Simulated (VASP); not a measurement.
## ZnCdSO with optB86b-vdW: from relaxation to properties

Wanted: the relaxed cell of ZnCdSO and its properties. The steps: rough relaxation of the start cell, relaxing cell and atoms (optB86b-vdW), single point with fields (optB86b-vdW), band structure (optB86b-vdW), total and projected DOS (optB86b-vdW), core-level energies (optB86b-vdW), volume scan with optB86b-vdW, fit for optB86b-vdW and bands along the symmetry lines (optB86b-vdW), changed input. The cell is invented: it takes the structure of a Materials Project entry for ZnCdSeS (space group 156 there), with some of its atoms replaced by other elements, volume scaled by an estimate. It may not be a known or stable phase.

Method: optB86b-vdW; plane waves and PAW (Cd, Zn, S, O); invented cell, in VASP 6.6.1.

Most raw output is cut from this account.

## 1. The starting structure

Before any relaxation, the start is as follows. It takes space group P3m1 (No. 156, trigonal). Conventional cell: a = 3.775 Å, b = 3.775 Å, c = 6.275 Å, α = 90.00°, β = 90.00°, γ = 120.00°. Nearest to Cd lie 1 S at 2.35 Å and 3 O at 2.41 Å. Nearest to Zn lie 3 S at 2.26 Å and 1 O at 2.28 Å. S has 3 Zn at 2.26 Å and 1 Cd at 2.35 Å nearest. O has 1 Zn at 2.28 Å and 3 Cd at 2.41 Å nearest. It derives from ZnCdSeS. it takes the structure of a Materials Project entry for ZnCdSeS (space group 156 there), with some of its atoms replaced by other elements, volume scaled by an estimate. Farther neighbours and most contacts between anions are not listed.

## 2. Rough relaxation of the start cell

The start is only an estimate, so a cheap relaxation brings it near a minimum before any careful run. optB86b-vdW pairs nonlocal correlation with a less repulsive exchange of B86b form. LUSE_VDW switches on a nonlocal correlation term for dispersion.

File INCAR:

```
SYSTEM = ZnCdSO
PREC = Normal
ENCUT = 520
EDIFF = 1E-05
NELM = 60
ISMEAR = 0
SIGMA = 0.05
LREAL = .FALSE.
ALGO = Fast
GGA = MK
AGGAC = 0
LUSE_VDW = .TRUE.
PARAM1 = 0.1234
PARAM2 = 1
LASPH = .TRUE.
NBANDS = 24
LORBIT = 11
LWAVE = .FALSE.
LCHARG = .FALSE.
KPAR = 2
IBRION = 2
NSW = 40
ISIF = 3
EDIFFG = -0.04
```

File POSCAR:

```
ZnCdSO
1.0
    3.7750460000      0.0000000000      0.0000000000
   -1.8875230000      3.2692860000      0.0000000000
    0.0000000000      0.0000000000      6.2749960000
Cd Zn S O
1 1 1 1
Direct
    0.0000000000      0.0000000000      0.5169700000
    0.3333333300      0.6666666700      0.9895030000
    0.0000000000      0.0000000000      0.8919620000
    0.3333333300      0.6666666700      0.3535650000
```

File KPOINTS:

```
Automatic mesh
0
Gamma
5 5 3
0 0 0
```

The projector-augmented-wave data sets are Cd, Zn, S and O (PBE family, release 64).

Run with:

```console
mpirun -np 2 vasp_std
```

It took 5.3 min on 2 MPI ranks of Intel Xeon Platinum 8259CL at 2.50GHz (Skylake/Cascade Lake), shared host; peak memory 0.65 GiB; 11 min of CPU time.

The gap is read on the k-mesh alone, so it is an upper bound where the band edges lie off the mesh. This relaxation is a rough one on cheap settings, only to bring the start near its minimum. The PAW data sets were made with PBE, which is usual practice but a small mismatch for other functionals. The run keeps the 6 symmetry operations of its start, so it cannot find a distortion of lower symmetry.

The steps of the relaxation:

| step | energy less that of the first step (eV) | largest force (eV/Å) | pressure (GPa) | volume (Å³) |
| --- | --- | --- | --- | --- |
| 1 | 0.0000 | 3.1092 | -3.43 | 77.44 |
| 2 | -0.5939 | 1.7094 | -0.35 | 72.89 |
| 3 | -0.7133 | 1.0186 | 5.28 | 69.01 |
| 4 | -0.7230 | 1.0712 | 3.62 | 69.87 |
| 5 | -0.8268 | 0.7683 | -0.10 | 73.04 |
| 6 | -0.8362 | 0.5315 | 0.35 | 72.32 |
| 7 | -0.8499 | 0.1115 | -0.23 | 72.97 |
| 8 | -0.8500 | 0.1084 | -0.57 | 73.06 |
| 9 | -0.8518 | 0.0313 | -0.02 | 72.43 |

| conventional cell, symmetrised | before | after | change |
| --- | --- | --- | --- |
| a (Å) | 3.775 | 3.740 | -0.9 % |
| b (Å) | 3.775 | 3.740 | -0.9 % |
| c (Å) | 6.275 | 5.978 | -4.7 % |
| volume (Å³/atom) | 19.36 | 18.11 | -6.5 % |

The atoms that moved most (Å, as changes of fractional coordinates times the final cell):

| atom | dx | dy | dz | length |
| --- | --- | --- | --- | --- |
| Cd1 | 0.000 | 0.000 | -0.295 | 0.295 |
| Zn2 | 0.000 | 0.000 | 0.245 | 0.245 |
| O4 | 0.000 | 0.000 | 0.041 | 0.041 |
| S3 | 0.000 | 0.000 | 0.009 | 0.009 |

Final coordinates:

```
Cd Zn S O
1.0
     3.74036    0.00000    0.00000
    -1.87018    3.23925    0.00000
     0.00000    0.00000    5.97792
Cd Zn S O
1 1 1 1
Cartesian
  0.0000 0.0000 2.7950
  0.0000 2.1595 6.1601
  0.0000 0.0000 5.3415
  0.0000 2.1595 2.1547
```

A gap read on the k-mesh alone can miss the band edges.

Numbers from this step:

* electrons: 36
* bands: 24
* irreducible k-points: 12
* symmetry operations: 6
* free energy (TOTEN): -5.479 eV
* Fermi energy: 1.503 eV
* pressure: -0.02374 GPa
* metallic: no
* valence top at k: 0, 0, 0
* conduction bottom at k: 0, 0, 0
* least direct gap at k: 0, 0, 0
* SCF cycles over all ionic steps: 78
* gap on the k-mesh: 0.1802 eV
* least direct gap on the k-mesh: 0.1802 eV

It ends with a largest force of 0.031 eV/Å and a pressure of -0.02 GPa.

## 3. Relaxing cell and atoms (optB86b-vdW)

Properties are meant for the cell that this level of theory prefers, so cell and atoms are relaxed first (ISIF = 3) until forces and stress are small; EDIFFG sets the threshold.

File INCAR:

```
SYSTEM = ZnCdSO
PREC = Accurate
ENCUT = 520
EDIFF = 1E-06
NELM = 100
ISMEAR = 0
SIGMA = 0.05
LREAL = .FALSE.
ALGO = Normal
GGA = MK
AGGAC = 0
LUSE_VDW = .TRUE.
PARAM1 = 0.1234
PARAM2 = 1
LASPH = .TRUE.
NBANDS = 24
LORBIT = 11
LWAVE = .FALSE.
LCHARG = .FALSE.
KPAR = 2
IBRION = 2
NSW = 60
ISIF = 3
EDIFFG = -0.01
```

File POSCAR:

```
ZnCdSO
1.0
    3.7403578292      0.0000000000      0.0000000000
   -1.8701789146      3.2392451542      0.0000000000
    0.0000000000      0.0000000000      5.9779224523
Cd Zn S O
1 1 1 1
Direct
    0.0000000000      0.0000000000      0.4675475778
    0.3333333300      0.6666666700      0.0304674121
    0.0000000000      0.0000000000      0.8935370778
    0.3333333300      0.6666666700      0.3604479323
```

File KPOINTS:

```
Automatic mesh
0
Gamma
7 7 4
0 0 0
```

Run with:

```console
mpirun -np 2 vasp_std
```

Wall time 3.8 min (2 MPI ranks); peak memory 0.89 GiB; 7.5 min of CPU time.

Step by step:

| step | energy less that of the first step (eV) | largest force (eV/Å) | pressure (GPa) | volume (Å³) |
| --- | --- | --- | --- | --- |
| 1 | 0.0000 | 0.0390 | 0.12 | 72.43 |
| 2 | -0.0001 | 0.0177 | -0.04 | 72.57 |
| 3 | -0.0001 | 0.0144 | -0.08 | 72.59 |
| 4 | -0.0002 | 0.0072 | -0.01 | 72.54 |

| conventional cell, symmetrised | before | after | change |
| --- | --- | --- | --- |
| a (Å) | 3.740 | 3.741 | +0.0 % |
| b (Å) | 3.740 | 3.741 | +0.0 % |
| c (Å) | 5.978 | 5.985 | +0.1 % |
| volume (Å³/atom) | 18.11 | 18.14 | +0.2 % |

Final coordinates:

```
Cd Zn S O
1.0
     3.74104    0.00000    0.00000
    -1.87052    3.23984    0.00000
     0.00000    0.00000    5.98528
Cd Zn S O
1 1 1 1
Direct
  0.00000 0.00000 0.46712
  0.33333 0.66667 0.03106
  0.00000 0.00000 0.89361
  0.33333 0.66667 0.36022
```

This step gave:

* irreducible k-points: 28
* free energy (TOTEN): -5.488 eV
* Fermi energy: 1.486 eV
* pressure: -0.006598 GPa
* SCF cycles over all ionic steps: 31
* gap on the k-mesh: 0.1680 eV
* least direct gap on the k-mesh: 0.1680 eV

It ends with a largest force of 0.007 eV/Å and a pressure of -0.01 GPa.

## 4. Single point with fields (optB86b-vdW)

The relaxed cell gets a fresh self-consistent run, on a basis set for its own volume, to fix the density and to check the remaining stress.

INCAR: that of step 3 with these lines changed.

```diff
@@ -18,7 +18,5 @@
 LWAVE = .FALSE.
-LCHARG = .FALSE.
-KPAR = 2
-IBRION = 2
-NSW = 60
-ISIF = 3
-EDIFFG = -0.01
+LCHARG = .TRUE.
+ISIF = 2
+LELF = .TRUE.
+LVHAR = .TRUE.
```

File POSCAR:

```
ZnCdSO
1.0
    3.7410427610      0.0000000000      0.0000000000
   -1.8705213805      3.2398383226      0.0000000000
    0.0000000000      0.0000000000      5.9852758817
Cd Zn S O
1 1 1 1
Direct
    0.0000000000      0.0000000000      0.4671176302
    0.3333333300      0.6666666700      0.0310555671
    0.0000000000      0.0000000000      0.8936077745
    0.3333333300      0.6666666700      0.3602190282
```

KPOINTS is that of step 3.

Run with:

```console
mpirun -np 2 vasp_std
```

Run time: 58 s. Hardware: 2 MPI ranks; peak memory 0.65 GiB; 1.9 min of CPU time.

This step gave:

- SCF cycles: 15
- pressure: 0.01029 GPa

Valence electrons inside each PAW sphere by angular momentum. Sphere charges, by row:

| atom | s (e) | p (e) | d (e) | tot (e) |
| --- | --- | --- | --- | --- |
| Cd1 | 0.368 | 0.268 | 9.606 | 10.24 |
| Zn2 | 0.521 | 0.509 | 9.832 | 10.86 |
| S3 | 1.322 | 2.433 | 0 | 3.755 |
| O4 | 1.554 | 3.372 | 0 | 4.926 |

ELF in the ac plane at fractional y = 0.000, with atoms of Cd and S within 0.2 Å of it. It is the smooth field of the valence electrons, not physical close to the nuclei.

Ten even steps from '0' (0.00) to '9' (0.86), each cell a mean:
```
68997421248997
36998421258985
36998521268985
88997411258998
99986310147999
99874200025789
44432100012344
22211000001122
22221000011222
01221100012321
00122111112210
00121123212200
00121234311210
11221245421221
33211244421123
22111233311112
10000112110001
00000111100000
22211111111122
66542111112466
88864222224788
89985221236999
```
Columns run along a (3.7 Å), rows up along c (6.0 Å). Atoms in or near the plane, at fractional coordinates: Cd at (0.00, 0.47), S at (0.00, 0.89).

Electrostatic potential energy in the ac plane at fractional y = 0.000, with atoms of Cd and S within 0.2 Å of it. With pseudopotentials it is smooth inside the atoms' cores, unlike the true potential.

Ten even steps from '0' (-75 eV) to '9' (5 eV), each cell a mean:
```
01489999999730
00279999999610
00279999999610
01589999999741
45899999999975
88999999999998
99999999999999
88999999999998
88899999999888
77889999999887
77788999998877
77788999998877
77789999998877
77889999999887
88899999999988
89999999999998
99999999999999
99999999999999
99999999999999
99999999999999
88999999999998
46899999999975
```
Columns run along a (3.7 Å; values clipped at the 3rd and 97th percentile), rows up along c (6.0 Å). Atoms in or near the plane, at fractional coordinates: Cd at (0.00, 0.47), S at (0.00, 0.89).

Valence density in the ac plane at fractional y = 0.000, with atoms of Cd and S within 0.2 Å of it. It is the smooth field of the valence electrons, not physical close to the nuclei.

Ten steps, logarithmic in the rise over the least value, from '_' (0.0 e/Å³) to '@' (9.3 e/Å³), each cell a mean:
```
==++++==--::::::::::--==++++
__==++==--::....::::--++++--
..==++==--::......::--++++--
++++++==::....__..::--==++++
++++==--::..______..::--==++
====--::..__________..::--==
----::....__________..::::--
----::....__________..::----
**++==::..__________..--==++
%%##**==::..______..::==**%%
@@@@##++::..........--**%%@@
@@@@##++--::......::--**%%@@
@@%%##==--::::::::::--++##%%
####++--::::::::::::::==**##
++==--::....::::::....::--==
::::::..................::::
......____........______....
____________......__________
............................
::::::................::::::
==----::::::::::::::::----==
++++==--::::::::::::--====++
```
Columns run along a (3.7 Å), rows up along c (6.0 Å). Atoms in or near the plane, at fractional coordinates: Cd at (0.00, 0.47), S at (0.00, 0.89).

In this run the pressure is 0.01 GPa, small enough to go on.

## 5. Band structure (optB86b-vdW)

Levels along the symmetry lines show where the bands peak and cross; KPOINTS_OPT computes them in the converged potential.

INCAR: that of step 4 with these lines changed.

```diff
@@ -15,8 +15,6 @@
 LASPH = .TRUE.
-NBANDS = 24
+NBANDS = 32
 LORBIT = 11
 LWAVE = .FALSE.
-LCHARG = .TRUE.
-ISIF = 2
-LELF = .TRUE.
-LVHAR = .TRUE.
+LCHARG = .FALSE.
+KPAR = 2
```

POSCAR is that of step 4.

KPOINTS is that of step 4.

File KPOINTS_OPT:

```
Line mode
16
Line-mode
Reciprocal
  0.00000000   0.00000000   0.00000000 GAMMA
  0.50000000   0.00000000   0.00000000 M

  0.50000000   0.00000000   0.00000000 M
  0.33333333   0.33333333   0.00000000 K

  0.33333333   0.33333333   0.00000000 K
  0.00000000   0.00000000   0.00000000 GAMMA

  0.00000000   0.00000000   0.00000000 GAMMA
  0.00000000   0.00000000   0.50000000 A

  0.00000000   0.00000000   0.50000000 A
  0.50000000   0.00000000   0.50000000 L

  0.50000000   0.00000000   0.50000000 L
  0.33333333   0.33333333   0.50000000 H

  0.33333333   0.33333333   0.50000000 H
  0.00000000   0.00000000   0.50000000 A

  0.50000000   0.00000000   0.50000000 L
  0.50000000   0.00000000   0.00000000 M

  0.33333333   0.33333333   0.00000000 K
  0.33333333   0.33333333   0.50000000 H
```

Run with:

```console
mpirun -np 2 vasp_std
```

It took 2.2 min on 2 MPI ranks; peak memory 0.89 GiB.

Spin-orbit coupling is off here; it would split degenerate levels.

This step gave:

```yaml
scf_cycles: 14
bands: 32
pressure: -0.01560 GPa
least_gap_on_mesh_and_path: 0.1678 eV
least_direct_gap_on_mesh_and_path: 0.1679 eV
```

Electronic bands along the path, in eV, zero at the valence-band top; v1 is the highest filled band, c1 the lowest empty one:

| point | v4 | v3 | v2 | v1 | c1 | c2 | c3 | c4 |
| --- | --- | --- | --- | --- | --- | --- | --- | --- |
| Γ | -1.23 | -0.50 | 0.00 | 0.00 | 0.17 | 3.79 | 7.32 | 7.32 |
| 0.53 of the way | -2.23 | -1.84 | -0.91 | -0.54 | 2.22 | 4.91 | 6.32 | 7.42 |
| M | -2.95 | -2.34 | -1.62 | -0.91 | 3.89 | 4.42 | 5.34 | 6.02 |
| 0.47 of the way | -3.04 | -2.58 | -1.74 | -1.39 | 4.27 | 5.21 | 5.66 | 6.20 |
| K | -3.38 | -2.19 | -2.14 | -1.88 | 4.73 | 5.30 | 6.33 | 6.90 |
| 0.53 of the way | -2.48 | -1.85 | -0.93 | -0.73 | 2.29 | 5.66 | 6.49 | 6.67 |
| Γ | -1.23 | -0.50 | 0.00 | 0.00 | 0.17 | 3.79 | 7.32 | 7.32 |
| 0.53 of the way | -1.17 | -1.17 | -0.06 | -0.06 | 1.48 | 3.78 | 6.53 | 7.32 |
| A | -1.12 | -1.12 | -0.11 | -0.11 | 2.48 | 3.67 | 5.47 | 7.33 |
| 0.47 of the way | -1.72 | -1.51 | -1.34 | -0.67 | 3.23 | 4.65 | 5.74 | 6.49 |
| L | -2.00 | -1.90 | -1.24 | -1.19 | 3.44 | 4.19 | 5.70 | 6.49 |
| 0.53 of the way | -2.62 | -2.10 | -1.73 | -1.04 | 4.00 | 5.18 | 5.98 | 6.66 |
| H | -3.12 | -2.53 | -1.74 | -0.96 | 4.75 | 5.29 | 5.60 | 6.71 |
| 0.53 of the way | -1.88 | -1.62 | -1.31 | -1.06 | 3.45 | 5.11 | 5.88 | 6.50 |
| A | -1.12 | -1.12 | -0.11 | -0.11 | 2.48 | 3.67 | 5.47 | 7.33 |
| jump to L | -2.00 | -1.90 | -1.24 | -1.19 | 3.44 | 4.19 | 5.70 | 6.49 |
| 0.47 of the way | -2.36 | -2.18 | -1.31 | -1.07 | 3.57 | 4.31 | 5.25 | 6.98 |
| M | -2.95 | -2.34 | -1.62 | -0.91 | 3.89 | 4.42 | 5.34 | 6.02 |
| jump to K | -3.38 | -2.19 | -2.14 | -1.88 | 4.73 | 5.30 | 6.33 | 6.90 |
| 0.53 of the way | -3.47 | -2.17 | -1.94 | -1.42 | 5.01 | 5.30 | 5.30 | 7.34 |
| H | -3.12 | -2.53 | -1.74 | -0.96 | 4.75 | 5.29 | 5.60 | 6.71 |

Of the projections kept (Cd, Zn, S, O), the largest for each band there; the rest of the weight can lie on other orbitals:

| point | v4 | v3 | v2 | v1 | c1 | c2 | c3 | c4 |
| --- | --- | --- | --- | --- | --- | --- | --- | --- |
| Γ | O 0.69 | O 0.47 | S 0.63 | S 0.63 | Cd 0.57 | Zn 0.58 | Zn 0.90 | Zn 0.90 |
| M | S 0.35 | O 0.57 | O 0.37 | S 0.45 | Cd 0.46 | Zn 0.59 | Zn 0.32 | O 0.41 |
| K | O 0.53 | O 0.61 | S 0.66 | O 0.45 | Cd 0.51 | Cd 0.47 | Zn 0.52 | O 0.45 |
| Γ | O 0.69 | O 0.47 | S 0.63 | S 0.63 | Cd 0.57 | Zn 0.58 | Zn 0.90 | Zn 0.90 |
| A | O 0.76 | O 0.76 | S 0.71 | S 0.71 | Cd 0.46 | Zn 0.45 | Cd 0.42 | Zn 0.91 |
| L | O 0.71 | O 0.61 | S 0.61 | S 0.49 | Cd 0.38 | Zn 0.53 | Cd 0.45 | Cd 0.49 |

The path finds the gap of the mesh within 0.02 eV, so the mesh comes close to both band edges.

## 6. Total and projected DOS (optB86b-vdW)

Here the states are counted by energy and projected on the atoms. The mesh is finer than in the run before.

INCAR: that of step 5 with these lines changed.

```diff
@@ -5,3 +5,3 @@
 NELM = 100
-ISMEAR = 0
+ISMEAR = -5
 SIGMA = 0.05
@@ -20 +20,2 @@
 KPAR = 2
+NEDOS = 2001
```

POSCAR is that of step 5.

File KPOINTS:

```
Automatic mesh
0
Gamma
10 10 6
0 0 0
```

Run with:

```console
mpirun -np 2 vasp_std
```

Run time: 2.1 min. Hardware: 2 MPI ranks; peak memory 1.1 GiB; 4.2 min of CPU time.

Numbers from this step:

```
irreducible k-points           : 72
free energy (TOTEN)            : -5.490 eV
Fermi energy                   : 1.409 eV
pressure                       : -0.01342 GPa
gap on the k-mesh              : 0.1704 eV
least direct gap on the k-mesh : 0.1704 eV
```

The density of states has structure finer than the step of the table below, so its rows give means over 0.5 eV, whole bins alone (the curve runs from -12.0 to 8.16 eV). Peaks (eV: height): total -7.27: 25.0, -6.94: 26.0, -5.95: 21.0, -5.55: 57.7; Zn d -5.95: 17.1, -5.55: 53.9; Cd d -7.36: 14.7, -7.27: 21.5, -7.19: 10.5, -6.94: 24.0; S s -7.12: 0.0321, -5.49: 0.106, -3.48: 0.043, 4.93: 0.120.

States under -12.0 eV and over 8.2 eV are left out; flat bands give spikes narrower than the energy grid, so sums over such rows miss the true count of states. The density of states by energy, zero at the valence-band top; means over each step; values in states/eV/cell:

| energy (eV) | total | Zn d | Cd d | S s |
| --- | --- | --- | --- | --- |
| -8.0 | 0 | 0 | 0 | 0 |
| -7.5 | 7.69 | 0.0958 | 6.44 | 0.00648 |
| -7.0 | 11.3 | 0.199 | 10.1 | 0.0163 |
| -6.5 | 0.580 | 0.0242 | 0.510 | 3.3e-5 |
| -6.0 | 9.43 | 7.81 | 0.180 | 0.00481 |
| -5.5 | 12.2 | 11.0 | 0.356 | 0.0328 |
| -5.0 | 0.0104 | 5.9e-4 | 3.8e-4 | 4.6e-5 |
| -4.5 | 2.19 | 0.195 | 0.104 | 0.0143 |
| -4.0 | 2.19 | 0.299 | 0.101 | 0.0242 |
| -3.5 | 2.12 | 0.265 | 0.114 | 0.0329 |
| -3.0 | 1.83 | 0.145 | 0.0919 | 0.0203 |
| -2.5 | 2.73 | 0.184 | 0.139 | 0.0218 |
| -2.0 | 3.69 | 0.231 | 0.191 | 0.0153 |
| -1.5 | 3.78 | 0.258 | 0.206 | 0.0114 |
| -1.0 | 4.06 | 0.322 | 0.182 | 0.00724 |
| -0.5 | 1.22 | 0.135 | 0.0317 | 0.00205 |
| 0.0 | 0.236 | 0.0286 | 0.00436 | 9.8e-5 |
| 0.5 | 0.0128 | 7.5e-5 | 3.1e-5 | 4.7e-4 |
| 1.0 | 0.0768 | 9.1e-4 | 6.3e-4 | 0.00225 |
| 1.5 | 0.161 | 0.00153 | 9.7e-4 | 0.00409 |
| 2.0 | 0.276 | 0.00178 | 0.00142 | 0.00636 |
| 2.5 | 0.458 | 0.00211 | 0.00202 | 0.00913 |
| 3.0 | 0.647 | 0.00221 | 0.00331 | 0.0125 |
| 3.5 | 1.17 | 0.00744 | 0.0109 | 0.0200 |
| 4.0 | 0.937 | 0.00720 | 0.00975 | 0.0315 |
| 4.5 | 1.28 | 0.0223 | 0.0110 | 0.0711 |
| 5.0 | 2.12 | 0.0411 | 0.0227 | 0.107 |
| 5.5 | 2.13 | 0.0594 | 0.0334 | 0.0313 |
| 6.0 | 2.21 | 0.0622 | 0.0289 | 0.0166 |
| 6.5 | 1.96 | 0.0394 | 0.0369 | 0.0178 |
| 7.0 | 2.44 | 0.0560 | 0.0452 | 0.0199 |
| 7.5 | 2.00 | 0.0543 | 0.0290 | 0.0107 |

The gap on this mesh is 0.17 eV.

## 7. Core-level energies (optB86b-vdW)

ICORELEVEL = 1 prints the core eigenvalues in the potential of the ground state.

INCAR: that of step 6 with these lines changed.

```diff
@@ -5,3 +5,3 @@
 NELM = 100
-ISMEAR = -5
+ISMEAR = 0
 SIGMA = 0.05
@@ -15,3 +15,3 @@
 LASPH = .TRUE.
-NBANDS = 32
+NBANDS = 24
 LORBIT = 11
@@ -20,2 +20,2 @@
 KPAR = 2
-NEDOS = 2001
+ICORELEVEL = 1
```

POSCAR is that of step 6.

File KPOINTS:

```
Automatic mesh
0
Gamma
7 7 4
0 0 0
```

Run with:

```console
mpirun -np 2 vasp_std
```

The job ended after 81 s (2 MPI ranks; peak memory 0.87 GiB; 2.7 min of CPU time).

These are scalar-relativistic Kohn-Sham levels of the ground state, with no core hole, so they are not binding energies.

Numbers from this step:

| Quantity | Value |
| --- | --- |
| SCF cycles | 15 |
| bands | 24 |
| irreducible k-points | 28 |
| free energy (TOTEN) | -5.488 eV |
| Fermi energy | 1.486 eV |
| pressure | 0.01029 GPa |
| gap on the k-mesh | 0.1680 eV |
| least direct gap on the k-mesh | 0.1680 eV |

Kohn-Sham core levels. Core levels, by row:

| atom | shell | level below the valence-band top (eV) |
| --- | --- | --- |
| Cd1 | 1s | 26514 |
| Cd1 | 2s | 3932 |
| Cd1 | 2p | 3527 |
| Cd1 | 3s | 728.5 |
| Cd1 | 3p | 595.8 |
| Cd1 | 3d | 388.2 |
| Cd1 | 4s | 100.8 |
| Cd1 | 4p | 61.85 |
| Zn2 | 1s | 9519 |
| Zn2 | 2s | 1153 |
| Zn2 | 2p | 998.6 |
| Zn2 | 3s | 124.2 |
| Zn2 | 3p | 78.33 |
| S3 | 1s | 2398 |
| S3 | 2s | 204.3 |
| S3 | 2p | 149 |
| O4 | 1s | 504.7 |

## 8. Volume scan with optB86b-vdW

An equation of state needs energies on both sides of the minimum, all on one mesh and cutoff.

INCAR: that of step 7 with these lines changed.

```diff
@@ -20,2 +20,2 @@
 KPAR = 2
-ICORELEVEL = 1
+ISIF = 2
```

File POSCAR:

```
ZnCdSO
1.0
    3.6646735208      0.0000000000      0.0000000000
   -1.8323367604      3.1737006153      0.0000000000
    0.0000000000      0.0000000000      5.8630931105
Cd Zn S O
1 1 1 1
Direct
    0.0000000000      0.0000000000      0.4671176302
    0.3333333300      0.6666666700      0.0310555671
    0.0000000000      0.0000000000      0.8936077745
    0.3333333300      0.6666666700      0.3602190282
```

KPOINTS is that of step 7.

Run with:

```console
mpirun -np 2 vasp_std
```

Elapsed: 74 s, on 2 MPI ranks; peak memory 0.88 GiB.

The scan keeps the cell's shape and the fractional positions fixed.

Numbers from this step:

| Item | Value |
| --- | --- |
| SCF cycles | 14 |
| free energy (TOTEN) | -5.407 eV |
| Fermi energy | 2.066 eV |
| pressure | 6.108 GPa |
| gap on the k-mesh | 0.2050 eV |
| least direct gap on the k-mesh | 0.2050 eV |

Force by atom:

| atom | x (eV/Å) | y (eV/Å) | z (eV/Å) | size |
| --- | --- | --- | --- | --- |
| Cd1 | 0.000 | 0.000 | 0.086 | 0.086 |
| Zn2 | 0.000 | 0.000 | -0.150 | 0.150 |
| S3 | 0.000 | 0.000 | -0.114 | 0.114 |
| O4 | 0.000 | 0.000 | 0.179 | 0.179 |

The pressure here is 6.11 GPa.

(Part 1 of 2 ends here.)

[Lines on the potential files, build, host, timing and source positions are cut from VASP's logs without a mark.]

[Logs are printed without paths, hosts, clocks, repeated set-up lines and the standing remarks that a program may print on its own settings, such as how far it seeks lower states.]

[Hosts, paths, dates, database ids (printed as entryN), source tags and the programs' standing remarks are cut or masked in the printed files.]

[A measured line is paired with the nearest computed mode of its activity, which favours agreement.]

[In band tables of VASP the shares of atoms and orbitals are scaled to a sum of 1 inside the atoms' spheres.]
